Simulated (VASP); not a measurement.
# Sb3Au (Im-3m) in VASP: a series of runs, part 2 of 2

VASP 6.6.1.

**3. Single point, r2SCAN (23.58 Å³/atom)**

This run uses another cell than the first one, of 23.58 Å³/atom.

The input, POSCAR:

```
Sb3Au
1.0
   -2.8674767803      2.8674767803      2.8674767803
    2.8674767803     -2.8674767803      2.8674767803
    2.8674767803      2.8674767803     -2.8674767803
Sb Au
3 1
Direct
    0.0000000000      0.5000000000      0.5000000000
    0.5000000000      0.0000000000      0.5000000000
    0.5000000000      0.5000000000      0.0000000000
    0.0000000000      0.0000000000      0.0000000000
```

The input, INCAR.step1:

```
ALGO = Normal
EDIFF = 1E-4
ENCUT = 520
GGA = PE
ISMEAR = 0
LASPH = T
LCHARG = F
LREAL = F
LWAVE = T
NBANDS = 21
NELM = 80
PREC = Accurate
SIGMA = 0.1
```

The input, INCAR.step2:

```
ALGO = Normal
EDIFF = 1E-6
ENCUT = 520
ISIF = 2
ISMEAR = 0
ISTART = 1
LASPH = T
LCHARG = F
LMIXTAU = T
LREAL = F
LWAVE = F
METAGGA = R2SCAN
NBANDS = 21
NELM = 80
PREC = Accurate
SIGMA = 0.1
```

The input, KPOINTS:

```
k-points
0
Gamma
  10 10 10
```

Potentials or basis: VASP PAW PBE potentials, release 64 (Sb, Au).

Run with:

```bash
$ cat potpaw_PBE.64/Sb/POTCAR potpaw_PBE.64/Au/POTCAR > POTCAR
$ cp INCAR.step1 INCAR
$ mpirun -np 1 vasp_std > vasp.out
$ cp INCAR.step2 INCAR
$ mpirun -np 1 vasp_std > vasp.out
```

OUTCAR:

```text
EDIFF = 1E-6
   ENCUT = 520
   ISIF = 2
   ISMEAR = 0
   ISTART = 1
   LASPH = T
   LREAL = F
   METAGGA = R2SCAN
   NELM = 80
   PREC = Accurate

 ion  position               nearest neighbor table
   1  0.000  0.500  0.500-   2 2.87   3 2.87   4 2.87   4 2.87   3 2.87   2 2.87
   2  0.500  0.000  0.500-   1 2.87   3 2.87   4 2.87   3 2.87   4 2.87   1 2.87
   3  0.500  0.500  0.000-   1 2.87   2 2.87   4 2.87   2 2.87   1 2.87   4 2.87
   4  0.000  0.000  0.000-   1 2.87   2 2.87   3 2.87   1 2.87   2 2.87   3 2.87

  LATTYP: Found a body centered cubic cell.
 ALAT       =     5.7349535606

  Lattice vectors:

 A1 = (  -2.8674767803,   2.8674767803,   2.8674767803)
 A2 = (   2.8674767803,  -2.8674767803,   2.8674767803)
 A3 = (   2.8674767803,   2.8674767803,  -2.8674767803)

Analysis of symmetry for initial positions (statically):
=====================================================================
 Subroutine PRICEL returns:
 Original cell was already a primitive cell.

 Routine SETGRP: Setting up the symmetry group for a
 body centered cubic supercell.

 Subroutine GETGRP returns: Found 48 space group operations
 (whereof 48 operations were pure point group operations)
 out of a pool of 48 trial point group operations.

The static configuration has the point symmetry O_h .

Analysis of symmetry for dynamics (positions and initial velocities):
=====================================================================
 Subroutine PRICEL returns:
 Original cell was already a primitive cell.

 Routine SETGRP: Setting up the symmetry group for a
 body centered cubic supercell.

 Subroutine GETGRP returns: Found 48 space group operations
 (whereof 48 operations were pure point group operations)
 out of a pool of 48 trial point group operations.

The dynamic configuration has the point symmetry O_h .

 Subroutine INISYM returns: Found 48 space group operations
 (whereof 48 operations are pure point group operations),
 and found     1 'primitive' translations

----------------------------------------------------------------------------------------

                                     Primitive cell

  volume of cell :      94.3104

  direct lattice vectors                    reciprocal lattice vectors
    -2.867476780  2.867476780  2.867476780     0.000000000  0.174369328  0.174369328
     2.867476780 -2.867476780  2.867476780     0.174369328  0.000000000  0.174369328
     2.867476780  2.867476780 -2.867476780     0.174369328  0.174369328  0.000000000

  length of vectors
     4.966615473  4.966615473  4.966615473     0.246595469  0.246595469  0.246595469

  position of ions in fractional coordinates (direct lattice)
     0.000000000  0.500000000  0.500000000
     0.500000000  0.000000000  0.500000000
     0.500000000  0.500000000  0.000000000
     0.000000000  0.000000000  0.000000000

  ion indices of the primitive-cell ions
   primitive index   ion index
                 1           1
                 2           2
                 3           3
                 4           4

----------------------------------------------------------------------------------------

 KPOINTS: k-points

Automatic generation of k-mesh.
 Grid dimensions read from file:
 generate k-points for:   10   10   10

 Generating k-lattice:

  Cartesian coordinates                     Fractional coordinates (reciprocal lattice)
     0.000000000  0.017436933  0.017436933     0.100000000  0.000000000  0.000000000
     0.017436933  0.000000000  0.017436933     0.000000000  0.100000000  0.000000000
     0.017436933  0.017436933  0.000000000     0.000000000  0.000000000  0.100000000

  Length of vectors
     0.024659547  0.024659547  0.024659547

  Shift w.r.t. Gamma in fractional coordinates (k-lattice)
     0.000000000  0.000000000  0.000000000

 Subroutine IBZKPT returns following result:
 ===========================================

 Found     47 irreducible k-points:

 Following reciprocal coordinates:
            Coordinates               Weight
  0.000000  0.000000  0.000000      1.000000
  0.100000  0.000000  0.000000     12.000000
  0.200000  0.000000  0.000000     12.000000
  0.300000  0.000000  0.000000     12.000000
  0.400000  0.000000  0.000000     12.000000
  0.500000  0.000000  0.000000      6.000000
[... 16 lines left out ...]
  0.300000  0.300000  0.100000      8.000000
 -0.300000  0.300000  0.100000     24.000000
 [... further k-points ...]
   k-points           NKPTS =     47   k-points in BZ     NKDIM =     47   number of bands    NBANDS=     21
   number of dos      NEDOS =    301   number of ions     NIONS =      4
   total plane-waves  NPLWV =  64000
   dimension x,y,z NGX =    40 NGY =   40 NGZ =   40
   dimension x,y,z NGXF=    80 NGYF=   80 NGZF=   80
   ions per type =               3   1
   NGX,Y,Z   is equivalent  to a cutoff of  13.39, 13.39, 13.39 a.u.
   NGXF,Y,Z  is equivalent  to a cutoff of  26.78, 26.78, 26.78 a.u.
 SYSTEM =  unknown system
   PREC   = accura    normal or accurate (medium, high low for compatibility)
   ISTART =      1    job   : 0-new  1-cont  2-samecut
   ICHARG =      0    charge: 1-file 2-atom 10-const
   ISPIN  =      1    spin polarized calculation?
   LNONCOLLINEAR =      F non collinear calculations
   LSORBIT =      F    spin-orbit coupling
   LASPH  =      T    aspherical Exc in radial PAW
   ENCUT  =  520.0 eV  38.22 Ry    6.18 a.u.   9.23  9.23  9.23*2*pi/ulx,y,z
   NELM   =     80;   NELMIN=  2; NELMDL=  0     # of ELM steps
   EDIFF  = 0.1E-05   stopping-criterion for ELM
   LREAL  =      F    real-space projection
[... 7 lines left out ...]
   TEBEG  =    0.0;   TEEND  =   0.0 temperature during run
   PSTRESS=    0.0 pullay stress
   NELECT =      26.0000    total number of electrons
   NUPDOWN=      -1.0000    fix difference up-down
   EMIN   =  10.00;   EMAX   =-10.00  energy-range for DOS
   EFERMI =   0.00;   METHOD = LEGACY
   ISMEAR =     0;   SIGMA  =   0.10  broadening in eV -4-tet -1-fermi 0-gaus
   EFERMI_NEDOS =   21; number of points for ismear=-14 and -15
   IALGO  =     38    algorithm
   IMIX   =      4    mixing-type and parameters
     AMIX     =   0.40;   BMIX     =  1.00
     AMIX_MAG =   1.60;   BMIX_MAG =  1.00
  volume/ion in A,a.u.               =      23.58       159.11
  Fermi-wavevector in a.u.,A,eV,Ry     =   1.065482  2.013469 15.446034  1.135251
  Thomas-Fermi vector in A             =   2.201035
   LORBIT       =      0    0 simple, 1 ext, 2 COOP (PROOUT), +10 PAW based schemes
   METAGGA = R2SCAN    functional components
   LHFCALC =     F    Hartree Fock is set to
   AEXX    =    0.0000 exact exchange contribution
   IVDW    =     0    specifies the selected vdW correction
   LEPSILON=     F    determine dielectric tensor
   LRPA    =     F    only Hartree local field effects (RPA)
 non-spin polarized calculation
 Gauss-broadening in eV      SIGMA  =   0.10
  energy-cutoff  :      520.00
  volume of cell :       94.31
 maximum number of plane-waves:      2556
 NGX is ok and might be reduce to    40
   NGX = 19   NGY = 19   NGZ = 19

 number of electron      25.9999997 magnetization

 Free energy of the ion-electron system (eV)
  ---------------------------------------------------
  ext. energy  EPLUGINS =         0.00000000
  ---------------------------------------------------
  free energy    TOTEN  =      -127.22672624 eV

  energy without entropy =     -127.21482598  energy(sigma->0) =     -127.22077611

 E-fermi :   8.9902     XC(G=0): -11.3092

 val. band max:        8.9765167460   @ k =   0.5000   0.0000   0.0000
 cond. band min:       8.9926666394   @ k =   0.2000   0.1000   0.0000
 fundamental gap:      0.0161498934
 Fermi energy:         8.9902155996

 k-point     1 :       0.0000    0.0000    0.0000
  band No.  band energies     occupation
      1      -4.8354      2.00000
      2       1.1180      2.00000
      3       1.1180      2.00000
      4       4.0759      2.00000
      5       4.0759      2.00000
      6       4.0759      2.00000
[... 13 lines left out ...]
     20      15.0633      0.00000
     21      15.0633      0.00000

 k-point     2 :       0.1000    0.0000    0.0000
  band No.  band energies     occupation
      1      -4.7442      2.00000
      2       0.8108      2.00000
      3       1.0595      2.00000
      4       3.8137      2.00000
      5       3.8804      2.00000
      6       4.0915      2.00000
[... 520 lines left out ...]
 k-point    24 :      -0.3000    0.3000    0.1000
  band No.  band energies     occupation
      1      -3.9561      2.00000
      2      -0.9316      2.00000
      3       0.9091      2.00000
      4       3.1030      2.00000
      5       3.1471      2.00000
      6       3.7098      2.00000
[... 13 lines left out ...]
     20      16.1091      0.00000
     21      16.2586      0.00000

 [... further k-points ...]
[... 5 lines left out ...]
  --------------------------------------------------------------------------------------
  -------------------------------------------------------------------------------------
  Total        5.2670145      5.2670145      5.2670145      0.0000000      0.0000000      0.0000000
  in kB       89.4778156     89.4778156     89.4778156      0.0000000      0.0000000      0.0000000
  external PRESSURE =      89.4778156 kB  Pullay stress =       0.0000000 kB

 VOLUME and BASIS-vectors are now :
 -----------------------------------------------------------------------------
  energy-cutoff  :      520.00
  volume of cell :       94.31
      direct lattice vectors                 reciprocal lattice vectors
    -2.867476780  2.867476780  2.867476780     0.000000000  0.174369328  0.174369328
     2.867476780 -2.867476780  2.867476780     0.174369328  0.000000000  0.174369328
     2.867476780  2.867476780 -2.867476780     0.174369328  0.174369328  0.000000000

 POSITION                                       TOTAL-FORCE (eV/Angst)
 -----------------------------------------------------------------------------------
      2.86748      0.00000      0.00000        -0.000000     -0.000000      0.000000
      0.00000      2.86748      0.00000         0.000000      0.000000     -0.000000
      0.00000      0.00000      2.86748         0.000000      0.000000      0.000000
      0.00000      0.00000      0.00000         0.000000     -0.000000      0.000000
 -----------------------------------------------------------------------------------
    total drift:                               -0.000000      0.000000      0.000000

  FREE ENERGIE OF THE ION-ELECTRON SYSTEM (eV)
  ---------------------------------------------------
  free  energy   TOTEN  =      -127.2267262370 eV

  energy  without entropy=     -127.2148259753  energy(sigma->0) =     -127.22077611
```

Run time: 5.7 min. Hardware: 1 thread of Intel Xeon Platinum 8488C (Sapphire Rapids), shared host; peak memory 0.31 GiB.

Results:

```yaml
Free_energy: -127.2267 eV
Pressure: 8.9 GPa
Band_gap_on_the_k_mesh: zero (bands 13 and 14 overlap by 3.72 eV)
```

Levels at points of the mesh, in eV from the Fermi level:
| k point | band 10 | band 11 | band 12 | band 13 | band 14 | band 15 | band 16 | band 17 |
| --- | --- | --- | --- | --- | --- | --- | --- | --- |
| (0.00, 0.00, 0.00) | -3.61 | -3.61 | -2.04 | -2.04 | -2.04 | -1.02 | 3.89 | 3.89 |
| (0.50, 0.00, 0.00) | -3.48 | -2.85 | -0.71 | -0.01 | 0.11 | 1.64 | 3.26 | 5.17 |
| (0.50, 0.50, 0.50) | -4.17 | -4.17 | -0.29 | -0.29 | -0.29 | 1.36 | 6.82 | 6.82 |

Caveat: the cell stands under pressure; the PAW data sets were made with another functional, which shifts forces and pressure a little; spin-orbit coupling is left out, which moves the levels of the heavy elements.
